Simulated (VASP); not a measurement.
# Lattice of ZnAg, functional by functional

How much does the relaxed cell of ZnAg depend on the functional? The starting structure is a measured crystal structure from the Crystallography Open Database. The first relaxation on each setting starts from this cell expanded by 3 % in volume.

Calculated with VASP 6.6.1; Kohn-Sham DFT with plane waves and PAW; PBEsol, LDA, PBE, PBEsol + D3(BJ), r2SCAN and r2SCAN + rVV10.

### 1. The structure

It takes space group Pm-3m (No. 221, cubic). Conventional cell: a = 3.156 Å, b = 3.156 Å, c = 3.156 Å, α = 90.00°, β = 90.00°, γ = 90.00°. Nearest to Ag lie 8 Zn at 2.73 Å. Nearest to Zn lie 8 Ag at 2.73 Å. Farther neighbours are not listed.

### 2. Relaxation with PBEsol

PBEsol restores the gradient expansion of exchange and is tuned for the cells of solids. This run starts from the cell of an earlier relaxation, which isn't shown; the restart sets up the plane waves anew.

Contents of INCAR:

```
SYSTEM = ZnAg
PREC = Accurate
ENCUT = 450
EDIFF = 1E-06
NELM = 100
ISMEAR = 1
SIGMA = 0.15
LREAL = .FALSE.
ALGO = Normal
GGA = PS
NBANDS = 17
LASPH = .TRUE.
LORBIT = 11
LWAVE = .FALSE.
LCHARG = .FALSE.
KPAR = 4
IBRION = 2
NSW = 50
ISIF = 3
EDIFFG = -0.006
```

Contents of POSCAR:

```
ZnAg
1.0
    3.1186481658      0.0000000000      0.0000000000
    0.0000000000      3.1186481658      0.0000000000
    0.0000000000      0.0000000000      3.1186481658
Ag Zn
1 1
Direct
    0.0000000000      0.0000000000      0.0000000000
    0.5000000000      0.5000000000      0.5000000000
```

Contents of KPOINTS:

```
Automatic mesh
0
Gamma
14 14 14
0 0 0
```

Potentials, in the order of the species: Ag and Zn (PBE family, release 64).

Command:

```console
$ mpirun -np 4 vasp_std
```

The program printed:

```text
[banner, memory and clock lines left out]
running    4 mpi-ranks, on    1 nodes
 distrk:  each k-point on    1 cores,    4 groups
 distr:  one band on    1 cores,    1 groups

 POSCAR found type information on POSCAR AgZn
 POSCAR found :  2 types and       2 ions
|                                                                             |
|               ----> ADVICE to this user running VASP <----                  |
|                                                                             |
|     You enforced a specific xc type in the INCAR file but a different       |
|     [... a line on the potential file left out ...]
|     I HOPE YOU KNOW WHAT YOU ARE DOING!                                     |
|                                                                             |

 LDA part: xc-table for (Slater+PW92), standard interpolation
 POSCAR, INCAR and KPOINTS ok, starting setup
 FFT: planning ... GRIDC
 FFT: planning ... GRID_SOFT
 FFT: planning ... GRID
 WAVECAR not read
 entering main loop
       N       E                     dE             d eps       ncg     rms          rms(c)
DAV:   1     0.111275384256E+03    0.11128E+03   -0.10559E+04  4232   0.158E+03
DAV:   2    -0.217203128215E+01   -0.11345E+03   -0.10924E+03  4153   0.291E+02
DAV:   3    -0.562245610777E+01   -0.34504E+01   -0.34373E+01  4617   0.600E+01
DAV:   4    -0.564460916885E+01   -0.22153E-01   -0.22148E-01  4568   0.425E+00
DAV:   5    -0.564484629037E+01   -0.23712E-03   -0.23712E-03  4574   0.445E-01    0.728E+00
DAV:   6    -0.505430544123E+01    0.59054E+00   -0.22081E+00  4302   0.193E+01    0.447E+00
DAV:   7    -0.503275567744E+01    0.21550E-01   -0.34158E-02  5117   0.447E+00    0.251E+00
DAV:   8    -0.502156168206E+01    0.11194E-01   -0.76409E-03  4377   0.967E-01    0.146E-01
DAV:   9    -0.502149582059E+01    0.65861E-04   -0.14712E-04  5676   0.329E-01    0.444E-02
DAV:  10    -0.502150445923E+01   -0.86386E-05   -0.40280E-05  5202   0.764E-02    0.115E-02
DAV:  11    -0.502150311954E+01    0.13397E-05   -0.75282E-06  4310   0.363E-02    0.281E-03
DAV:  12    -0.502150317615E+01   -0.56612E-07   -0.76685E-08  2142   0.303E-03
   1 F= -.50215032E+01 E0= -.50218186E+01  d E =-.502150E+01
 curvature:   0.00 expect dE= 0.000E+00 dE for cont linesearch  0.000E+00
 trial: gam= 0.00000 g(F)=  0.000E+00 g(S)=  0.108E-03 ort = 0.000E+00 (trialstep = 0.100E+01)
 search vector abs. value=  0.108E-03
 bond charge predicted
       N       E                     dE             d eps       ncg     rms          rms(c)
DAV:   1    -0.502406886656E+01   -0.25657E-02   -0.30934E-02  4206   0.302E+00    0.342E-01
DAV:   2    -0.502169239676E+01    0.23765E-02   -0.72822E-03  4257   0.175E+00    0.110E-01
DAV:   3    -0.502156854864E+01    0.12385E-03   -0.13762E-04  4246   0.126E-01    0.666E-02
DAV:   4    -0.502151437459E+01    0.54174E-04   -0.29820E-05  5417   0.163E-01    0.857E-03
DAV:   5    -0.502151334247E+01    0.10321E-05   -0.73741E-06  4235   0.517E-02    0.290E-03
DAV:   6    -0.502151320183E+01    0.14064E-06   -0.44867E-07  2087   0.663E-03
   2 F= -.50215132E+01 E0= -.50218322E+01  d E =-.100257E-04
 trial-energy change:   -0.000010  1 .order   -0.000012   -0.000108    0.000085
 step:   0.5606(harm=  0.5606)  dis= 0.00000  next Energy=    -5.021534 (dE=-0.304E-04)
 bond charge predicted
       N       E                     dE             d eps       ncg     rms          rms(c)
DAV:   1    -0.502202222748E+01   -0.50889E-03   -0.59429E-03  4204   0.133E+00    0.150E-01
DAV:   2    -0.502156862243E+01    0.45361E-03   -0.13878E-03  4256   0.756E-01    0.491E-02
DAV:   3    -0.502154287845E+01    0.25744E-04   -0.26179E-05  4247   0.542E-02    0.296E-02
DAV:   4    -0.502153025597E+01    0.12622E-04   -0.57002E-06  4759   0.699E-02    0.372E-03
DAV:   5    -0.502153003044E+01    0.22553E-06   -0.15477E-06  2668   0.236E-02
   3 F= -.50215300E+01 E0= -.50218475E+01  d E =-.268543E-04
 curvature:  -0.28 expect dE=-0.160E-05 dE for cont linesearch -0.160E-05
 trial: gam= 0.00000 g(F)=  0.231E-64 g(S)=  0.571E-05 ort =-0.249E-04 (trialstep = 0.912E+00)
 search vector abs. value=  0.571E-05
 reached required accuracy - stopping structural energy minimisation
```

The job ended after 8.6 s (4 MPI ranks of Intel Xeon 6975P-C (Granite Rapids), shared host; peak memory 0.7 GiB; 32 s of CPU time).

The logs omit lines about the potential files and the build; timing stands in the text.

From OUTCAR (step 2):

```text
ion  position               nearest neighbor table
   1  0.000  0.000  0.000-   2 2.70   2 2.70   2 2.70   2 2.70   2 2.70   2 2.70   2 2.70   2 2.70

  LATTYP: Found a simple cubic cell.
 ALAT       =     3.1186481658

 Subroutine GETGRP returns: Found 48 space group operations
 (whereof 48 operations were pure point group operations)

The static configuration has the point symmetry O_h .

 Found    120 irreducible k-points:

   k-points           NKPTS =    120   k-points in BZ     NKDIM =    120   number of bands    NBANDS=     17

   dimension x,y,z NGX =    24 NGY =   24 NGZ =   24
   dimension x,y,z NGXF=    48 NGYF=   48 NGZF=   48

   ENCUT  =  450.0 eV  33.07 Ry    5.75 a.u.   5.39  5.39  5.39*2*pi/ulx,y,z

   NELECT =      23.0000    total number of electrons

 k-points in reciprocal lattice and weights: Automatic mesh
   0.00000000  0.00000000  0.00000000       0.000
   0.07142857  0.00000000  0.00000000       0.002
   0.14285714  0.00000000  0.00000000       0.002
   0.21428571  0.00000000  0.00000000       0.002
   0.28571429  0.00000000  0.00000000       0.002
   0.35714286  0.00000000  0.00000000       0.002
   0.42857143  0.00000000  0.00000000       0.002
   0.50000000  0.00000000  0.00000000       0.001
   0.07142857  0.07142857  0.00000000       0.004
[...]
0.50000000  0.50000000  0.42857143       0.002
   0.50000000  0.50000000  0.50000000       0.000

 average (electrostatic) potential at core
       1 -73.1916       2 -32.9622

 E-fermi :   6.6386

 k-point     1 :       0.0000    0.0000    0.0000
  band No.  band energies     occupation
    ...
      7       1.0289      2.00000
      8       1.0289      2.00000
      9       2.2194      2.00000
     10       2.2194      2.00000
     11       2.2194      2.00000
     12      11.9924      0.00000
     13      11.9924      0.00000
     14      11.9924      0.00000
     15      17.3770      0.00000
     16      17.9246      0.00000
    ...

 k-point     2 :       0.0714    0.0000    0.0000
  band No.  band energies     occupation
    ...
      7       1.0152      2.00000
      8       1.0487      2.00000
      9       2.1706      2.00000
     10       2.1706      2.00000
     11       2.2121      2.00000
     12      11.2862      0.00000
     13      12.1414      0.00000
     14      12.1414      0.00000
     15      17.5613      0.00000
     16      17.9135      0.00000
    ...

 k-point     3 :       0.1429    0.0000    0.0000
  band No.  band energies     occupation
    ...
      7       0.9755      2.00000
      8       1.1053      2.00000
      9       2.0375      2.00000
     10       2.0375      2.00000
     11       2.1913      2.00000
     12       9.8180      0.00000
     13      12.5750      0.00000
     14      12.5750      0.00000
     15      17.6611      0.00000
     16      17.8808      0.00000
    ...

  Total        0.0088809      0.0088809      0.0088809      0.0000000      0.0000000     -0.0000000
  in kB        0.4698377      0.4698377      0.4698377      0.0000000      0.0000000     -0.0000000
  external PRESSURE =       0.4698377 kB  Pullay stress =       0.0000000 kB

  energy-cutoff  :      450.00
  volume of cell :       30.28
      direct lattice vectors                 reciprocal lattice vectors
     3.117016394 -0.000000000 -0.000000000     0.320819615  0.000000000 -0.000000000
    -0.000000000  3.117016394 -0.000000000     0.000000000  0.320819615 -0.000000000
     0.000000000  0.000000000  3.117016394     0.000000000  0.000000000  0.320819615

 POSITION                                       TOTAL-FORCE (eV/Angst)
 -----------------------------------------------------------------------------------
      0.00000      0.00000      0.00000         0.000000     -0.000000      0.000000
      1.55851      1.55851      1.55851        -0.000000      0.000000      0.000000
 -----------------------------------------------------------------------------------
    total drift:                                0.000000      0.000000     -0.000000

  FREE ENERGIE OF THE ION-ELECTRON SYSTEM (eV)
  ---------------------------------------------------
  free  energy   TOTEN  =        -5.0215300304 eV

  energy  without entropy=       -5.0224823786  energy(sigma->0) =       -5.02184748

 reached required accuracy - stopping structural energy minimisation

 total charge
# of ion       s       p       d       tot
------------------------------------------
    1        0.447   0.401   9.107   9.956
    2        0.560   0.460   9.745  10.766
--------------------------------------------------
tot          1.008   0.861  18.853  20.721

[... 3 further parts left out ...]
```

CONTCAR:

```
ZnAg
   1.00000000000000
     3.1170163936961504   -0.0000000000000000   -0.0000000000000000
    -0.0000000000000000    3.1170163936961504   -0.0000000000000000
     0.0000000000000000    0.0000000000000000    3.1170163936961504
  Ag              Zn
     1     1
Direct
     0.0000000000000000    0.0000000000000000    0.0000000000000000
     0.5000000000000000    0.5000000000000000    0.5000000000000000
```

This run has no spin polarisation. Its electron count is odd, so without a moment it is a metal by construction. The PAW data sets were made with PBE, which is usual practice but a small mismatch for other functionals. The run keeps the 48 symmetry operations of its start, so it cannot find a distortion of lower symmetry.

With PBEsol the relaxed cell holds 15.142 Å³ an atom, -3.66 % against the measured cell, with a = 3.117 Å.

### 3. Relaxation with LDA

LDA, the lowest rung, knows the local density alone. This run starts from the cell of an earlier relaxation, which isn't shown; the restart sets up the plane waves anew.

INCAR: that of step 2 with these lines changed.

```diff
@@ -9,3 +9,3 @@
 ALGO = Normal
-GGA = PS
+GGA = CA
 NBANDS = 17
```

Contents of POSCAR:

```
ZnAg
1.0
    3.0800959776      0.0000000000      0.0000000000
    0.0000000000      3.0800959776      0.0000000000
    0.0000000000      0.0000000000      3.0800959776
Ag Zn
1 1
Direct
    0.0000000000      0.0000000000      0.0000000000
    0.5000000000      0.5000000000      0.5000000000
```

KPOINTS is that of step 2.

Potentials, in the order of the species: Ag and Zn (LDA family, release 64).

Command:

```console
$ mpirun -np 4 vasp_std
```

The program printed:

```text
[banner, memory and clock lines left out]
running    4 mpi-ranks, on    1 nodes
[...]
LDA part: xc-table for (Slater(with rela. corr.)+CA(PZ))
 , standard interpolation
 POSCAR, INCAR and KPOINTS ok, starting setup
[...]
entering main loop
       N       E                     dE             d eps       ncg     rms          rms(c)
DAV:   1     0.113158539990E+03    0.11316E+03   -0.10709E+04  4208   0.160E+03
DAV:   2    -0.267633306451E+01   -0.11583E+03   -0.11189E+03  4135   0.297E+02
DAV:   3    -0.634929743379E+01   -0.36730E+01   -0.36583E+01  4591   0.628E+01
DAV:   4    -0.637335763755E+01   -0.24060E-01   -0.24055E-01  4602   0.444E+00
[...]
DAV:  10    -0.579257315684E+01   -0.37130E-05   -0.35864E-05  4976   0.716E-02    0.118E-02
DAV:  11    -0.579257173353E+01    0.14233E-05   -0.64679E-06  4278   0.340E-02    0.266E-03
DAV:  12    -0.579257174582E+01   -0.12295E-07   -0.12358E-07  2132   0.398E-03
   1 F= -.57925717E+01 E0= -.57929056E+01  d E =-.579257E+01
[...]
N       E                     dE             d eps       ncg     rms          rms(c)
DAV:   1    -0.579312422742E+01   -0.55249E-03   -0.66345E-03  4207   0.143E+00    0.157E-01
DAV:   2    -0.579261829333E+01    0.50593E-03   -0.15323E-03  4278   0.820E-01    0.522E-02
DAV:   3    -0.579258949022E+01    0.28803E-04   -0.30226E-05  4266   0.601E-02    0.314E-02
DAV:   4    -0.579257663532E+01    0.12855E-04   -0.61858E-06  4928   0.790E-02    0.412E-03
DAV:   5    -0.579257635321E+01    0.28211E-06   -0.17042E-06  2758   0.246E-02
   2 F= -.57925764E+01 E0= -.57929112E+01  d E =-.460739E-05
 trial-energy change:   -0.000005  1 .order   -0.000008   -0.000023    0.000007
 step:   0.7793(harm=  0.7793)  dis= 0.00000  next Energy=    -5.792581 (dE=-0.907E-05)
 reached required accuracy - stopping structural energy minimisation
```

It took 5.4 s on 4 MPI ranks; peak memory 0.64 GiB; 20 s of CPU time.

From OUTCAR (step 3):

```text
  Total        0.0050784      0.0050784      0.0050784     -0.0000000     -0.0000000     -0.0000000
  in kB        0.2788090      0.2788090      0.2788090     -0.0000000     -0.0000000     -0.0000000
  external PRESSURE =       0.2788090 kB  Pullay stress =       0.0000000 kB

 POSITION                                       TOTAL-FORCE (eV/Angst)
 -----------------------------------------------------------------------------------
      0.00000      0.00000      0.00000         0.000000      0.000000      0.000000
      1.53938      1.53938      1.53938        -0.000000     -0.000000      0.000000
 -----------------------------------------------------------------------------------
    total drift:                                0.000000      0.000000     -0.000000

  FREE ENERGIE OF THE ION-ELECTRON SYSTEM (eV)
  ---------------------------------------------------
  free  energy   TOTEN  =        -5.7925763532 eV

  energy  without entropy=       -5.7935810303  energy(sigma->0) =       -5.79291125

[... 2 parts as in an earlier step ...]

[... 2 further parts left out ...]
[key lines of the parts left out:]
E-fermi :   7.0364
```

With LDA the relaxed cell holds 14.591 Å³ an atom, -7.16 % against the measured cell, with a = 3.079 Å. That is -3.64 % from PBEsol.

### 4. Relaxation with PBE

PBE, the usual starting point, adds the gradient of the density.

INCAR: that of step 3 with these lines changed.

```diff
@@ -9,3 +9,3 @@
 ALGO = Normal
-GGA = CA
+GGA = PE
 NBANDS = 17
```

Contents of POSCAR:

```
ZnAg
1.0
    3.1872495571      0.0000000000      0.0000000000
    0.0000000000      3.1872495571      0.0000000000
    0.0000000000      0.0000000000      3.1872495571
Ag Zn
1 1
Direct
    0.0000000000      0.0000000000      0.0000000000
    0.5000000000      0.5000000000      0.5000000000
```

KPOINTS is that of step 3.

The projector-augmented-wave data sets are Ag and Zn (PBE family, release 64).

Command:

```console
$ mpirun -np 4 vasp_std
```

The program printed:

```text
[banner, memory and clock lines left out]
running    4 mpi-ranks, on    1 nodes
[...]
LDA part: xc-table for (Slater+PW92), standard interpolation
 POSCAR, INCAR and KPOINTS ok, starting setup
[...]
entering main loop
       N       E                     dE             d eps       ncg     rms          rms(c)
DAV:   1     0.115393022724E+03    0.11539E+03   -0.10612E+04  4176   0.156E+03
DAV:   2    -0.491530943886E+00   -0.11588E+03   -0.11167E+03  4137   0.294E+02
DAV:   3    -0.431772216103E+01   -0.38262E+01   -0.38103E+01  4607   0.630E+01
DAV:   4    -0.434400924762E+01   -0.26287E-01   -0.26283E-01  4722   0.464E+00
[...]
DAV:   9    -0.391755319124E+01   -0.16171E-04   -0.18001E-04  5261   0.175E-01    0.533E-02
DAV:  10    -0.391756912982E+01   -0.15939E-04   -0.31382E-05  4469   0.745E-02    0.110E-02
DAV:  11    -0.391756877610E+01    0.35372E-06   -0.44143E-06  4199   0.465E-02
   1 F= -.39175688E+01 E0= -.39177015E+01  d E =-.391757E+01
[...]
DAV:   3    -0.391798944764E+01    0.62606E-03   -0.65146E-04  4265   0.261E-01    0.154E-01
DAV:   4    -0.391770078833E+01    0.28866E-03   -0.16081E-04  5460   0.335E-01    0.196E-02
DAV:   5    -0.391769692795E+01    0.38604E-05   -0.37065E-05  4656   0.115E-01    0.665E-03
DAV:   6    -0.391769655064E+01    0.37731E-06   -0.21788E-06  3150   0.136E-02
   2 F= -.39176966E+01 E0= -.39178566E+01  d E =-.127775E-03
 trial-energy change:   -0.000128  1 .order   -0.000145   -0.000565    0.000276
 step:   0.6444(harm=  0.6718)  dis= 0.00000  next Energy=    -3.917746 (dE=-0.178E-03)
[...]
N       E                     dE             d eps       ncg     rms          rms(c)
DAV:   1    -0.391943931696E+01   -0.17424E-02   -0.20931E-02  4202   0.239E+00    0.283E-01
DAV:   2    -0.391786831655E+01    0.15710E-02   -0.50178E-03  4249   0.133E+00    0.920E-02
DAV:   3    -0.391778258169E+01    0.85735E-04   -0.78401E-05  4283   0.886E-02    0.561E-02
DAV:   4    -0.391773909649E+01    0.43485E-04   -0.21531E-05  5460   0.112E-01    0.707E-03
DAV:   5    -0.391773886585E+01    0.23064E-06   -0.46555E-06  3928   0.383E-02
   3 F= -.39177389E+01 E0= -.39178894E+01  d E =-.170090E-03
[...]
reached required accuracy - stopping structural energy minimisation
```

The job ended after 8.4 s (4 MPI ranks; peak memory 0.71 GiB; 31 s of CPU time).

OUTCAR, selected parts (step 4):

```text
  Total        0.0091814      0.0091814      0.0091814     -0.0000000      0.0000000     -0.0000000
  in kB        0.4562055      0.4562055      0.4562055     -0.0000000      0.0000000     -0.0000000
  external PRESSURE =       0.4562055 kB  Pullay stress =       0.0000000 kB

 POSITION                                       TOTAL-FORCE (eV/Angst)
 -----------------------------------------------------------------------------------
      0.00000      0.00000      0.00000        -0.000000     -0.000000      0.000000
      1.59144      1.59144      1.59144         0.000000      0.000000      0.000000
 -----------------------------------------------------------------------------------
    total drift:                                0.000000      0.000000     -0.000000

  FREE ENERGIE OF THE ION-ELECTRON SYSTEM (eV)
  ---------------------------------------------------
  free  energy   TOTEN  =        -3.9177388659 eV

  energy  without entropy=       -3.9181905898  energy(sigma->0) =       -3.91788944

[... 2 parts as in an earlier step ...]

[... 2 further parts left out ...]
[key lines of the parts left out:]
E-fermi :   6.1340
```

With PBE the relaxed cell holds 16.122 Å³ an atom, +2.58 % against the measured cell, with a = 3.183 Å. That is +6.47 % from PBEsol.

(Continued in part 2 of 2.)

[Lines on the potential files, build, host, timing and source positions are cut from VASP's logs without a mark.]

[Logs are printed without paths, hosts, clocks, repeated set-up lines and the standing remarks that a program may print on its own settings, such as how far it seeks lower states.]

[Hosts, paths, dates, database ids (printed as entryN), source tags and the programs' standing remarks are cut or masked in the printed files.]
